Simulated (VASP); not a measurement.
# SrB2Ir2 (Fddd) in VASP: single point with r2SCAN

Aim: the single point of SrB2Ir2 with r2SCAN.

All numbers are computed with VASP 6.6.1; they aren't measurements. Logs are shortened: lines on timing, memory, paths and dates and some standing lists are left out, and cuts for length are marked.

## (1) The cell of the first run

The structure is orthorhombic, space group Fddd (No. 70). The conventional cell has a = 6.034 Å, b = 9.352 Å, c = 10.621 Å, α = 90.00°, β = 90.00°, γ = 90.00°. Sr (site symmetry 222) has 10 B at 3.04 to 3.43 Å and 10 Ir at 3.06 to 3.92 Å and 4 Sr at 3.85 Å within 4.0 Å. B (site symmetry 2) has 4 Ir at 2.09 to 2.15 Å within 2.8 Å. Within 2.8 Å of Ir (site symmetry 2) lie 4 B at 2.09 to 2.15 Å and 3 Ir at 2.78 to 2.79 Å.

## (2) Single point, r2SCAN

POSCAR reads:

```
SrB2Ir2
1.0
    0.0000000000      4.6758691700      5.3107475300
    3.0168980100      0.0000000000      5.3107475300
    3.0168980100      4.6758691700      0.0000000000
Sr B Ir
2 4 4
Direct
    0.7500000000      0.7500000000      0.7500000000
    0.5000000000      0.5000000000      0.5000000000
    0.0752182160      0.4247817840      0.0752182160
    0.4247817840      0.0752182160      0.4247817840
    0.1747817840      0.8252182160      0.1747817840
    0.8252182160      0.1747817840      0.8252182160
    0.1189527416      0.1189527416      0.3810472584
    0.3810472584      0.3810472584      0.1189527416
    0.1310472584      0.1310472584      0.8689527416
    0.8689527416      0.8689527416      0.1310472584
```

INCAR.step1 reads:

```
  PREC = Accurate
  ENCUT = 520
  ISMEAR = -1
  SIGMA = 0.1
  LREAL = False
  LASPH = True
  NELM = 80
  NBANDS = 45
  GGA = PE
  ALGO = Normal
  EDIFF = 1E-4
  LWAVE = True
  LCHARG = False
```

INCAR.step2 reads:

```
  PREC = Accurate
  ENCUT = 520
  EDIFF = 1E-7
  ISMEAR = -1
  SIGMA = 0.1
  LREAL = False
  LASPH = True
  NELM = 80
  ALGO = Normal
  ISIF = 2
  LWAVE = False
  LCHARG = True
  METAGGA = R2SCAN
  LMIXTAU = True
  LELF = True
  LVHAR = True
  NBANDS = 45
  ISTART = 1
```

KPOINTS reads:

```
Automatic mesh
0
Gamma
  6 6 6
```

Potentials or basis: VASP PAW PBE potentials, release 64 (Sr_sv, B, Ir).

Command:

```sh
> cat potpaw_PBE.64/Sr_sv/POTCAR potpaw_PBE.64/B/POTCAR potpaw_PBE.64/Ir/POTCAR > POTCAR
> cp INCAR.step1 INCAR
> mpirun -np 1 vasp_std > vasp.out
> cp INCAR.step2 INCAR
> mpirun -np 1 vasp_std > vasp.out
```

OUTCAR:

```text
PREC = Accurate
   ENCUT = 520
   EDIFF = 1E-7
   ISMEAR = -1
   LREAL = False
   LASPH = True
   NELM = 80
   ISIF = 2
   METAGGA = R2SCAN
   ISTART = 1

 ion  position               nearest neighbor table
   1  0.750  0.750  0.750-   3 3.04   4 3.04  10 3.06  10 3.06   9 3.06   9 3.06   6 3.13   5 3.13
                             5 3.13   6 3.13   8 3.32   7 3.32   8 3.32   7 3.32   3 3.43   3 3.43
   2  0.500  0.500  0.500-   5 3.04   6 3.04   8 3.06   7 3.06   7 3.06   8 3.06   4 3.13   3 3.13
                             3 3.13   4 3.13   9 3.32   9 3.32  10 3.32  10 3.32   6 3.43   5 3.43
   3  0.075  0.425  0.075-   9 2.09  10 2.09   7 2.15   8 2.15   1 3.04   2 3.13   2 3.13   1 3.43
                             1 3.43
   4  0.425  0.075  0.425-   9 2.09  10 2.09   7 2.15   8 2.15   1 3.04   2 3.13   2 3.13   1 3.43
                             1 3.43
   5  0.175  0.825  0.175-   7 2.09   8 2.09   9 2.15  10 2.15   2 3.04   1 3.13   1 3.13   2 3.43
                             2 3.43
   6  0.825  0.175  0.825-   7 2.09   8 2.09   9 2.15  10 2.15   2 3.04   1 3.13   1 3.13   2 3.43
                             2 3.43
   7  0.119  0.119  0.381-   5 2.09   6 2.09   3 2.15   4 2.15   8 2.78   9 2.79   9 2.79   2 3.06
                             2 3.06   1 3.32   1 3.32   1 3.92
   8  0.381  0.381  0.119-   5 2.09   6 2.09   3 2.15   4 2.15   7 2.78  10 2.79  10 2.79   2 3.06
                             2 3.06   1 3.32   1 3.32   1 3.92
   9  0.131  0.131  0.869-   3 2.09   4 2.09   5 2.15   6 2.15  10 2.78   7 2.79   7 2.79   1 3.06
                             1 3.06   2 3.32   2 3.32   2 3.92
  10  0.869  0.869  0.131-   3 2.09   4 2.09   5 2.15   6 2.15   9 2.78   8 2.79   8 2.79   1 3.06
                             1 3.06   2 3.32   2 3.32   2 3.92

  LATTYP: Found a face centered orthorhombic cell.
 ALAT       =     6.0337960200
 B/A-ratio  =     1.5498930207
 C/A-ratio  =     1.7603337973

  Lattice vectors:

 A1 = (   0.0000000000,   4.6758691700,   5.3107475300)
 A2 = (   3.0168980100,   0.0000000000,   5.3107475300)
 A3 = (   3.0168980100,   4.6758691700,   0.0000000000)

Analysis of symmetry for initial positions (statically):
=====================================================================
 Subroutine PRICEL returns:
 Original cell was already a primitive cell.

 Routine SETGRP: Setting up the symmetry group for a
 face centered orthorhombic supercell.

 Subroutine GETGRP returns: Found  8 space group operations
 (whereof  4 operations were pure point group operations)
 out of a pool of  8 trial point group operations.

The static configuration has the point symmetry D_2 .
 The point group associated with its full space group is D_2h.

Analysis of symmetry for dynamics (positions and initial velocities):
=====================================================================
 Subroutine PRICEL returns:
 Original cell was already a primitive cell.

 Routine SETGRP: Setting up the symmetry group for a
 face centered orthorhombic supercell.

 Subroutine GETGRP returns: Found  8 space group operations
 (whereof  4 operations were pure point group operations)
 out of a pool of  8 trial point group operations.

The dynamic configuration has the point symmetry D_2 .
 The point group associated with its full space group is D_2h.

 Subroutine INISYM returns: Found  8 space group operations
 (whereof  4 operations are pure point group operations),
 and found     1 'primitive' translations

----------------------------------------------------------------------------------------

                                     Primitive cell

  volume of cell :     149.8334

  direct lattice vectors                    reciprocal lattice vectors
     0.000000000  4.675869170  5.310747530    -0.165733147  0.106931991  0.094148705
     3.016898010  0.000000000  5.310747530     0.165733147 -0.106931991  0.094148705
     3.016898010  4.675869170  0.000000000     0.165733147  0.106931991 -0.094148705

  length of vectors
     7.075859794  6.107840284  5.564658669     0.218554124  0.218554124  0.218554124

  position of ions in fractional coordinates (direct lattice)
     0.750000000  0.750000000  0.750000000
     0.500000000  0.500000000  0.500000000
     0.075218216  0.424781784  0.075218216
     0.424781784  0.075218216  0.424781784
     0.174781784  0.825218216  0.174781784
     0.825218216  0.174781784  0.825218216
[... 25 lines left out ...]

 Generating k-lattice:

  Cartesian coordinates                     Fractional coordinates (reciprocal lattice)
    -0.027622191  0.017821998  0.015691451     0.166666667  0.000000000  0.000000000
     0.027622191 -0.017821998  0.015691451    -0.000000000  0.166666667 -0.000000000
     0.027622191  0.017821998 -0.015691451     0.000000000  0.000000000  0.166666667

  Length of vectors
     0.036425687  0.036425687  0.036425687

  Shift w.r.t. Gamma in fractional coordinates (k-lattice)
     0.000000000  0.000000000  0.000000000

 Subroutine IBZKPT returns following result:
 ===========================================

 Found     46 irreducible k-points:

 Following reciprocal coordinates:
            Coordinates               Weight
  0.000000  0.000000  0.000000      1.000000
  0.166667  0.000000 -0.000000      8.000000
  0.333333 -0.000000 -0.000000      8.000000
  0.500000  0.000000  0.000000      4.000000
  0.166667  0.166667  0.000000      2.000000
  0.333333  0.166667 -0.000000      8.000000
[... 16 lines left out ...]
 -0.166667  0.166667  0.166667      8.000000
  0.500000  0.333333  0.166667      4.000000
 [... further k-points ...]
   k-points           NKPTS =     46   k-points in BZ     NKDIM =     46   number of bands    NBANDS=     45
   number of dos      NEDOS =    301   number of ions     NIONS =     10
   total plane-waves  NPLWV = 108864
   dimension x,y,z NGX =    54 NGY =   48 NGZ =   42
   dimension x,y,z NGXF=   108 NGYF=   96 NGZF=   84
   ions per type =               2   4   4
   NGX,Y,Z   is equivalent  to a cutoff of  12.69, 13.06, 12.55 a.u.
   NGXF,Y,Z  is equivalent  to a cutoff of  25.37, 26.13, 25.10 a.u.
 SYSTEM =  unknown system
   PREC   = accura    normal or accurate (medium, high low for compatibility)
   ISTART =      1    job   : 0-new  1-cont  2-samecut
   ICHARG =      0    charge: 1-file 2-atom 10-const
   ISPIN  =      1    spin polarized calculation?
   LNONCOLLINEAR =      F non collinear calculations
   LSORBIT =      F    spin-orbit coupling
   LASPH  =      T    aspherical Exc in radial PAW
   ENCUT  =  520.0 eV  38.22 Ry    6.18 a.u.  13.16 11.36 10.35*2*pi/ulx,y,z
   NELM   =     80;   NELMIN=  2; NELMDL=  0     # of ELM steps
   EDIFF  = 0.1E-06   stopping-criterion for ELM
   LREAL  =      F    real-space projection
   EDIFFG = 0.1E-05   stopping-criterion for IOM
   NSW    =      0    number of steps for IOM
   IBRION =     -1    ionic relax: 0-MD 1-quasi-New 2-CG
   NFREE  =      0    steps in history (QN), initial steepest desc. (CG)
   ISIF   =      2    stress and relaxation
   ISYM   =      2    0-nonsym 1-usesym 2-fastsym
   POTIM  = 0.5000    time-step for ionic-motion
   TEBEG  =    0.0;   TEEND  =   0.0 temperature during run
   PSTRESS=    0.0 pullay stress
   NELECT =      68.0000    total number of electrons
   NUPDOWN=      -1.0000    fix difference up-down
   EMIN   =  10.00;   EMAX   =-10.00  energy-range for DOS
   EFERMI =   0.00;   METHOD = LEGACY
   ISMEAR =    -1;   SIGMA  =   0.10  broadening in eV -4-tet -1-fermi 0-gaus
   EFERMI_NEDOS =   21; number of points for ismear=-14 and -15
   IALGO  =     38    algorithm
   IMIX   =      4    mixing-type and parameters
     AMIX     =   0.40;   BMIX     =  1.00
     AMIX_MAG =   1.60;   BMIX_MAG =  1.00
  volume/ion in A,a.u.               =      14.98       101.11
  Fermi-wavevector in a.u.,A,eV,Ry     =   1.258080  2.377426 21.534829  1.582765
  Thomas-Fermi vector in A             =   2.391707
   LORBIT       =      0    0 simple, 1 ext, 2 COOP (PROOUT), +10 PAW based schemes
   METAGGA = R2SCAN    functional components
   LHFCALC =     F    Hartree Fock is set to
   AEXX    =    0.0000 exact exchange contribution
   IVDW    =     0    specifies the selected vdW correction
   LEPSILON=     F    determine dielectric tensor
   LRPA    =     F    only Hartree local field effects (RPA)
 non-spin polarized calculation
  energy-cutoff  :      520.00
  volume of cell :      149.83
 maximum number of plane-waves:      4066
 NGX is ok and might be reduce to    54
   NGX = 27   NGY = 23   NGZ = 21

 number of electron      68.0000002 magnetization

 Free energy of the ion-electron system (eV)
  ---------------------------------------------------
  ext. energy  EPLUGINS =         0.00000000
  ---------------------------------------------------
  free energy    TOTEN  =      -276.31428061 eV

  energy without entropy =     -276.26118225  energy(sigma->0) =     -276.28773143

 E-fermi :   6.2795     XC(G=0): -12.3262

 val. band max:        6.2452597305   @ k =   0.3333  -0.1667   0.1667
 cond. band min:       6.3139507786   @ k =   0.5000   0.3333   0.0000
 fundamental gap:      0.0686910481
 Fermi energy:         6.2795323537

 k-point     1 :       0.0000    0.0000    0.0000
  band No.  band energies     occupation
      1     -29.9660      2.00000
      2     -29.9240      2.00000
      3     -11.6572      2.00000
      4     -11.5750      2.00000
      5     -11.5031      2.00000
      6     -11.4658      2.00000
[... 1141 lines left out ...]
     44      11.6528      0.00000
     45      12.5664      0.00000

 [... further k-points ...]

------------------------ aborting loop because EDIFF is reached ----------------------------------------

  FORCE on cell =-STRESS in cart. coord.  units (eV):
  Direction    XX          YY          ZZ          XY          YZ          ZX
  --------------------------------------------------------------------------------------
  -------------------------------------------------------------------------------------
  Total        4.2384986      4.8387430      4.7129670      0.0000000      0.0000000      0.0000000
  in kB       45.3225143     51.7409632     50.3960323      0.0000000      0.0000000      0.0000000
  external PRESSURE =      49.1531699 kB  Pullay stress =       0.0000000 kB

 VOLUME and BASIS-vectors are now :
 -----------------------------------------------------------------------------
  energy-cutoff  :      520.00
  volume of cell :      149.83
      direct lattice vectors                 reciprocal lattice vectors
     0.000000000  4.675869170  5.310747530    -0.165733147  0.106931991  0.094148705
     3.016898010  0.000000000  5.310747530     0.165733147 -0.106931991  0.094148705
     3.016898010  4.675869170  0.000000000     0.165733147  0.106931991 -0.094148705

 POSITION                                       TOTAL-FORCE (eV/Angst)
 -----------------------------------------------------------------------------------
      4.52535      7.01380      7.96612        -0.000000      0.000000      0.000000
      3.01690      4.67587      5.31075         0.000000      0.000000      0.000000
      1.50845      0.70342      2.65537        -0.000000     -0.037269      0.000000
      1.50845      3.97245      2.65537        -0.000000      0.037269      0.000000
      3.01690      1.63451      5.31075         0.000000      0.037269      0.000000
      3.01690      7.71722      5.31075         0.000000     -0.037269      0.000000
      1.50845      2.33793      1.26346         0.000000      0.000000     -0.009954
      1.50845      2.33793      4.04729         0.000000      0.000000      0.009954
      3.01690      4.67587      1.39192        -0.000000      0.000000      0.009954
      3.01690      4.67587      9.22958        -0.000000      0.000000     -0.009954
 -----------------------------------------------------------------------------------
    total drift:                                0.000000      0.000000      0.000000

  FREE ENERGIE OF THE ION-ELECTRON SYSTEM (eV)
  ---------------------------------------------------
  free  energy   TOTEN  =      -276.3142806116 eV

  energy  without entropy=     -276.2611822548  energy(sigma->0) =     -276.28773143
```

Run time: 19 min. Hardware: 1 thread of Intel Xeon Platinum 8488C (Sapphire Rapids), shared host; peak memory 0.53 GiB.

Results:

```
Free energy            : -276.3143 eV
Pressure               : 4.9 GPa
Largest force          : 0.037 eV/Å
Band gap on the k mesh : zero (bands 34 and 35 overlap by 0.58 eV)
```

Forces on the atoms (eV/Å):
```
Sr   0.000  0.000  0.000
Sr   0.000  0.000  0.000
B    0.000 -0.037  0.000
B    0.000  0.037  0.000
B    0.000  0.037  0.000
B    0.000 -0.037  0.000
Ir   0.000  0.000 -0.010
Ir   0.000  0.000  0.010
Ir   0.000  0.000  0.010
Ir   0.000  0.000 -0.010
```

Caveat: the cell stands under pressure; the PAW data sets were made with another functional, which shifts forces and pressure a little; spin-orbit coupling is left out, which moves the levels of the heavy elements.
